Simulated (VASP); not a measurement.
# ScAu3 (Fm-3m) in VASP: further runs, part 2 of 2

VASP 6.6.1. Earlier steps stand in the parts before.

### Step 3. Single point, r2SCAN

This run uses another cell than the first one, of 18.39 Å³/atom.

Input file POSCAR:

```
ScAu3
1.0
    0.0000000000      3.3255016756      3.3255016756
    3.3255016756      0.0000000000      3.3255016756
    3.3255016756      3.3255016756      0.0000000000
Sc Au
1 3
Direct
    0.0000000000      0.0000000000      0.0000000000
    0.2500000000      0.2500000000      0.2500000000
    0.7500000000      0.7500000000      0.7500000000
    0.5000000000      0.5000000000      0.5000000000
```

Input file INCAR.step1:

```
SYSTEM = ScAu3
PREC     = Accurate       ! precision mode
ENCUT    = 520            ! plane-wave cutoff, eV
ISMEAR   = 1              ! smearing method
SIGMA    = 0.1            ! smearing width, eV
LREAL    = .FALSE.        ! projectors in reciprocal space
LASPH    = .TRUE.         ! aspherical terms in the spheres
NELM     = 100            ! most SCF steps
NBANDS   = 30             ! bands
GGA      = PE             ! functional
ALGO     = Normal         ! electronic algorithm
EDIFF    = 1E-4           ! SCF threshold, eV
LWAVE    = .TRUE.         ! write WAVECAR
LCHARG   = .FALSE.        ! write CHGCAR
```

Input file INCAR.step2:

```
SYSTEM = ScAu3
PREC     = Accurate       ! precision mode
ENCUT    = 520            ! plane-wave cutoff, eV
EDIFF    = 1E-6           ! SCF threshold, eV
ISMEAR   = 1              ! smearing method
SIGMA    = 0.1            ! smearing width, eV
LREAL    = .FALSE.        ! projectors in reciprocal space
LASPH    = .TRUE.         ! aspherical terms in the spheres
NELM     = 100            ! most SCF steps
ALGO     = Normal         ! electronic algorithm
ISIF     = 2              ! what is computed and relaxed
LWAVE    = .FALSE.        ! write WAVECAR
LCHARG   = .FALSE.        ! write CHGCAR
METAGGA  = R2SCAN         ! meta-GGA
LMIXTAU  = .TRUE.       
NBANDS   = 30             ! bands
ISTART   = 1
```

Input file KPOINTS:

```
regular mesh
0
G
  6 6 6
  0 0 0
```

Potentials or basis: VASP PAW PBE potentials, release 64 (Sc_sv, Au).

On the command line:

```
$ cat potpaw_PBE.64/Sc_sv/POTCAR potpaw_PBE.64/Au/POTCAR > POTCAR
$ cp INCAR.step1 INCAR
$ mpirun -np 1 vasp_std > vasp.out
$ cp INCAR.step2 INCAR
$ mpirun -np 1 vasp_std > vasp.out
```

OUTCAR:

```text
SYSTEM = ScAu3
   PREC = Accurate
   ENCUT = 520
   EDIFF = 1E-6
   ISMEAR = 1
   LREAL = .FALSE.
   LASPH = .TRUE.
   NELM = 100
   ISIF = 2
   METAGGA = R2SCAN
   ISTART = 1

 ion  position               nearest neighbor table
   1  0.000  0.000  0.000-   3 2.88   3 2.88   3 2.88   2 2.88   3 2.88   2 2.88   2 2.88   2 2.88
                             4 3.33   4 3.33   4 3.33   4 3.33   4 3.33   4 3.33
   2  0.250  0.250  0.250-   1 2.88   1 2.88   1 2.88   1 2.88   4 2.88   4 2.88   4 2.88   4 2.88
                             3 3.33   3 3.33   3 3.33   3 3.33   3 3.33   3 3.33
   3  0.750  0.750  0.750-   4 2.88   4 2.88   4 2.88   1 2.88   4 2.88   1 2.88   1 2.88   1 2.88
                             2 3.33   2 3.33   2 3.33   2 3.33   2 3.33   2 3.33
   4  0.500  0.500  0.500-   2 2.88   2 2.88   2 2.88   2 2.88   3 2.88   3 2.88   3 2.88   3 2.88
                             1 3.33   1 3.33   1 3.33   1 3.33   1 3.33   1 3.33

  LATTYP: Found a face centered cubic cell.
 ALAT       =     6.6510033512

  Lattice vectors:

 A1 = (   0.0000000000,   3.3255016756,   3.3255016756)
 A2 = (   3.3255016756,   0.0000000000,   3.3255016756)
 A3 = (   3.3255016756,   3.3255016756,   0.0000000000)

Analysis of symmetry for initial positions (statically):
=====================================================================
 Subroutine PRICEL returns:
 Original cell was already a primitive cell.

 Routine SETGRP: Setting up the symmetry group for a
 face centered cubic supercell.

 Subroutine GETGRP returns: Found 48 space group operations
 (whereof 48 operations were pure point group operations)
 out of a pool of 48 trial point group operations.

The static configuration has the point symmetry O_h .

Analysis of symmetry for dynamics (positions and initial velocities):
=====================================================================
 Subroutine PRICEL returns:
 Original cell was already a primitive cell.
[... 120 lines left out ...]
   IALGO  =     38    algorithm
   IMIX   =      4    mixing-type and parameters
     AMIX     =   0.40;   BMIX     =  1.00
     AMIX_MAG =   1.60;   BMIX_MAG =  1.00
  volume/ion in A,a.u.               =      18.39       124.09
  Fermi-wavevector in a.u.,A,eV,Ry     =   1.379405  2.606698 25.888607  1.902759
  Thomas-Fermi vector in A             =   2.504378
   LORBIT       =      0    0 simple, 1 ext, 2 COOP (PROOUT), +10 PAW based schemes
   METAGGA = R2SCAN    functional components
   LHFCALC =     F    Hartree Fock is set to
   AEXX    =    0.0000 exact exchange contribution
   IVDW    =     0    specifies the selected vdW correction
   LEPSILON=     F    determine dielectric tensor
   LRPA    =     F    only Hartree local field effects (RPA)
 non-spin polarized calculation
 Methfessel and Paxton  Order N= 1 SIGMA  =   0.10
  energy-cutoff  :      520.00
  volume of cell :       73.55
 maximum number of plane-waves:      2006
   NGX = 17   NGY = 17   NGZ = 17

 number of electron      44.0000001 magnetization

 Free energy of the ion-electron system (eV)
  ---------------------------------------------------
  ext. energy  EPLUGINS =         0.00000000
  ---------------------------------------------------
  free energy    TOTEN  =      -165.63182383 eV

  energy without entropy =     -165.63153944  energy(sigma->0) =     -165.63172903

 E-fermi :   7.9119     XC(G=0): -12.8647

 val. band max:        7.8488971849   @ k =   0.5000   0.1667   0.0000
 cond. band min:       7.9512491703   @ k =   0.5000   0.3333   0.0000
 fundamental gap:      0.1023519853
 Fermi energy:         7.9118617091

 k-point     1 :       0.0000    0.0000    0.0000
  band No.  band energies     occupation
      1     -44.3389      2.00000
      2     -21.9878      2.00000
      3     -21.9878      2.00000
      4     -21.9877      2.00000
      5      -1.2413      2.00000
      6       1.4312      2.00000
[... 517 lines left out ...]
     29      14.1099      0.00000
     30      14.6968      0.00000

------------------------ aborting loop because EDIFF is reached ----------------------------------------

  FORCE on cell =-STRESS in cart. coord.  units (eV):
  Direction    XX          YY          ZZ          XY          YZ          ZX
  --------------------------------------------------------------------------------------
  -------------------------------------------------------------------------------------
  Total       -0.4855728     -0.4855728     -0.4855728     -0.0000000      0.0000000      0.0000000
  in kB      -10.5770222    -10.5770222    -10.5770222     -0.0000000      0.0000000      0.0000000
  external PRESSURE =     -10.5770222 kB  Pullay stress =       0.0000000 kB

 VOLUME and BASIS-vectors are now :
 -----------------------------------------------------------------------------
  energy-cutoff  :      520.00
  volume of cell :       73.55
      direct lattice vectors                 reciprocal lattice vectors
     0.000000000  3.325501676  3.325501676    -0.150353255  0.150353255  0.150353255
     3.325501676  0.000000000  3.325501676     0.150353255 -0.150353255  0.150353255
     3.325501676  3.325501676  0.000000000     0.150353255  0.150353255 -0.150353255

 POSITION                                       TOTAL-FORCE (eV/Angst)
 -----------------------------------------------------------------------------------
      0.00000      0.00000      0.00000         0.000000      0.000000      0.000000
      1.66275      1.66275      1.66275         0.000000     -0.000000     -0.000000
      4.98825      4.98825      4.98825        -0.000000     -0.000000      0.000000
      3.32550      3.32550      3.32550         0.000000      0.000000      0.000000
 -----------------------------------------------------------------------------------
    total drift:                                0.000000      0.000000      0.000000

  FREE ENERGIE OF THE ION-ELECTRON SYSTEM (eV)
  ---------------------------------------------------
  free  energy   TOTEN  =      -165.6318238273 eV

  energy  without entropy=     -165.6315394411  energy(sigma->0) =     -165.63172903
```

OUTCAR.step1:

```text
SYSTEM = ScAu3
   PREC = Accurate
   ENCUT = 520
   ISMEAR = 1
   LREAL = .FALSE.
   LASPH = .TRUE.
[... 749 lines left out ...]
      1.66275      1.66275      1.66275         0.000000      0.000000      0.000000
      4.98825      4.98825      4.98825        -0.000000     -0.000000     -0.000000
      3.32550      3.32550      3.32550        -0.000000     -0.000000     -0.000000
 -----------------------------------------------------------------------------------
    total drift:                                0.000000      0.000000      0.000000

  FREE ENERGIE OF THE ION-ELECTRON SYSTEM (eV)
  ---------------------------------------------------
  free  energy   TOTEN  =       -18.2751564125 eV

  energy  without entropy=      -18.2724682901  energy(sigma->0) =      -18.27426037
```

OSZICAR.step1:

```text
N       E                     dE             d eps       ncg     rms          rms(c)
DAV:   1     0.417560111089E+03    0.41756E+03   -0.20692E+04   960   0.152E+03
DAV:   2     0.115517118678E+02   -0.40601E+03   -0.38678E+03   966   0.416E+02
DAV:   3    -0.193096096485E+02   -0.30861E+02   -0.28197E+02  1386   0.106E+02
DAV:   4    -0.202581085198E+02   -0.94850E+00   -0.94189E+00  1376   0.196E+01
DAV:   5    -0.202616271728E+02   -0.35187E-02   -0.35176E-02  1132   0.115E+00    0.132E+01
DAV:   6    -0.184748460241E+02    0.17868E+01   -0.38185E+00  1330   0.164E+01    0.726E+00
DAV:   7    -0.182938199694E+02    0.18103E+00   -0.63512E-01  1474   0.761E+00    0.356E+00
DAV:   8    -0.182796757933E+02    0.14144E-01   -0.52050E-02  1346   0.299E+00    0.197E+00
DAV:   9    -0.182754697663E+02    0.42060E-02   -0.85199E-03  1418   0.776E-01    0.196E-01
DAV:  10    -0.182751643163E+02    0.30545E-03   -0.91703E-04  1214   0.333E-01    0.589E-02
DAV:  11    -0.182751564125E+02    0.79038E-05   -0.12595E-04   838   0.132E-01
   1 F= -.18275156E+02 E0= -.18274260E+02  d E =-.268812E-02
```

Run time: 82 s. Hardware: 1 thread of Intel Xeon 8481C, shared host; peak memory 0.23 GiB.

What came out:

- Free energy: -165.6318 eV
- Pressure: -1.1 GPa
- Band gap on the k mesh: zero (bands 22 and 23 overlap by 2.25 eV)

Caveat: the PAW data sets were made with another functional, which shifts forces and pressure a little; spin-orbit coupling is left out, which moves the levels of the heavy elements.

### Step 4. Single point, r2SCAN

This run uses another cell than the first one, of 17.84 Å³/atom.

Input file POSCAR:

```
ScAu3
1.0
    0.0000000000      3.2922444304      3.2922444304
    3.2922444304      0.0000000000      3.2922444304
    3.2922444304      3.2922444304      0.0000000000
Sc Au
1 3
Direct
    0.0000000000      0.0000000000      0.0000000000
    0.2500000000      0.2500000000      0.2500000000
    0.7500000000      0.7500000000      0.7500000000
    0.5000000000      0.5000000000      0.5000000000
```

Input file INCAR.step1:

```
PREC = Accurate
ENCUT = 520
ISMEAR = 1
SIGMA = 0.1
LREAL = F
LASPH = T
NELM = 100
NBANDS = 30
GGA = PE
ALGO = Normal
EDIFF = 1E-4
LWAVE = T
LCHARG = F
```

Input file INCAR.step2:

```
PREC = Accurate
ENCUT = 520
EDIFF = 1E-7
ISMEAR = 1
SIGMA = 0.1
LREAL = F
LASPH = T
NELM = 100
ALGO = Normal
ISIF = 2
LWAVE = F
LCHARG = T
METAGGA = R2SCAN
LMIXTAU = T
LELF = T
LVHAR = T
NBANDS = 30
ISTART = 1
```

Input file KPOINTS:

```
Automatic mesh
0
Gamma
  6 6 6
```

On the command line:

```
$ cat potpaw_PBE.64/Sc_sv/POTCAR potpaw_PBE.64/Au/POTCAR > POTCAR
$ cp INCAR.step1 INCAR
$ mpirun -np 1 vasp_std > vasp.out
$ cp INCAR.step2 INCAR
$ mpirun -np 1 vasp_std > vasp.out
```

Wall time 2.8 min (1 thread of Intel Xeon 8481C, shared host); peak memory 0.23 GiB.

The run converged. Its results:

| Property | Result |
| --- | --- |
| Free energy | -165.6185 eV |
| Pressure | 2.9 GPa |
| Band gap on the k mesh | zero (bands 22 and 23 overlap by 2.36 eV) |

Levels at points of the mesh, in eV from the Fermi level:
```csv
k point,band 20,band 21,band 22,band 23,band 24,band 25
"(0.00, 0.00, 0.00)",-3.28,1.21,1.21,1.21,2.32,2.65
"(0.50, 0.00, 0.00)",-3.02,-2.30,0.71,0.71,2.16,2.23
"(0.50, 0.50, 0.00)",-2.49,-2.43,-0.31,-0.31,-0.24,2.25
```

Caveat: the PAW data sets were made with another functional, which shifts forces and pressure a little; spin-orbit coupling is left out, which moves the levels of the heavy elements.

### Step 5. Single point, r2SCAN

This run uses another cell than the first one, of 18.93 Å³/atom.

Input file POSCAR:

```
ScAu3
1.0
    0.0000000000      3.3581067124      3.3581067124
    3.3581067124      0.0000000000      3.3581067124
    3.3581067124      3.3581067124      0.0000000000
Sc Au
1 3
Direct
    0.0000000000      0.0000000000      0.0000000000
    0.2500000000      0.2500000000      0.2500000000
    0.7500000000      0.7500000000      0.7500000000
    0.5000000000      0.5000000000      0.5000000000
```

Input file INCAR.step1:

```
  PREC = Accurate
  ENCUT = 520
  ISMEAR = 1
  SIGMA = 0.1
  LREAL = False
  LASPH = True
  NELM = 100
  NBANDS = 30
  GGA = PE
  ALGO = Normal
  EDIFF = 1E-4
  LWAVE = True
  LCHARG = False
```

Input file INCAR.step2:

```
  PREC = Accurate
  ENCUT = 520
  EDIFF = 1E-6
  ISMEAR = 1
  SIGMA = 0.1
  LREAL = False
  LASPH = True
  NELM = 100
  ALGO = Normal
  ISIF = 2
  LWAVE = False
  LCHARG = False
  METAGGA = R2SCAN
  LMIXTAU = True
  NBANDS = 30
  ISTART = 1
```

KPOINTS is that of step 4.

On the command line:

```
$ cat potpaw_PBE.64/Sc_sv/POTCAR potpaw_PBE.64/Au/POTCAR > POTCAR
$ cp INCAR.step1 INCAR
$ mpirun -np 1 vasp_std > vasp.out
$ cp INCAR.step2 INCAR
$ mpirun -np 1 vasp_std > vasp.out
```

It took 2.5 min on 1 thread of Intel Xeon 8481C, shared host; peak memory 0.23 GiB.

It converged, with:

```
Free energy            : -165.5948 eV
Pressure               : -4.4 GPa
Band gap on the k mesh : zero (bands 22 and 23 overlap by 2.14 eV)
```

Levels at points of the mesh, in eV from the Fermi level:
| k point | band 18 | band 19 | band 20 | band 21 | band 22 | band 23 | band 24 | band 25 | band 26 | band 27 |
| --- | --- | --- | --- | --- | --- | --- | --- | --- | --- | --- |
| (0.00, 0.00, 0.00) | -3.24 | -3.24 | -3.24 | 1.08 | 1.08 | 1.08 | 2.02 | 2.41 | 2.41 | 4.70 |
| (0.50, 0.00, 0.00) | -3.38 | -2.98 | -2.98 | -2.32 | 0.65 | 0.65 | 1.97 | 2.05 | 2.05 | 3.05 |
| (0.50, 0.50, 0.00) | -3.06 | -3.06 | -2.48 | -2.45 | -0.35 | -0.23 | -0.23 | 2.07 | 2.15 | 2.15 |

Caveat: the cell stands under tension; the PAW data sets were made with another functional, which shifts forces and pressure a little; spin-orbit coupling is left out, which moves the levels of the heavy elements.

### Step 6. The runs side by side

```csv
cell,gap on the mesh (eV),pressure (GPa)
"a = 4.608 Å, angles 60.0°, 4 atoms",none,7.7
"a = 4.703 Å, angles 60.0°, 4 atoms",none,-1.1
"a = 4.656 Å, angles 60.0°, 4 atoms",none,2.9
"a = 4.749 Å, angles 60.0°, 4 atoms",none,-4.4
```

Alike in all rows: task single point; level r2SCAN; potentials or basis VASP PAW PBE potentials, release 64 (Sc_sv, Au); no spin polarisation; k mesh 6 × 6 × 6; cutoff (eV) 520; smearing methfessel-paxton 0.1 eV.

Caveats: the PAW data sets were made with another functional, which shifts forces and pressure a little; spin-orbit coupling is left out, which moves the levels of the heavy elements; the cell stands under pressure (at least some runs); the cell stands under tension (at least some runs).

Absolute energies hang on the potentials; compare differences alone.

The gap in the log of VASP goes by the Fermi energy; the results here count the filled bands.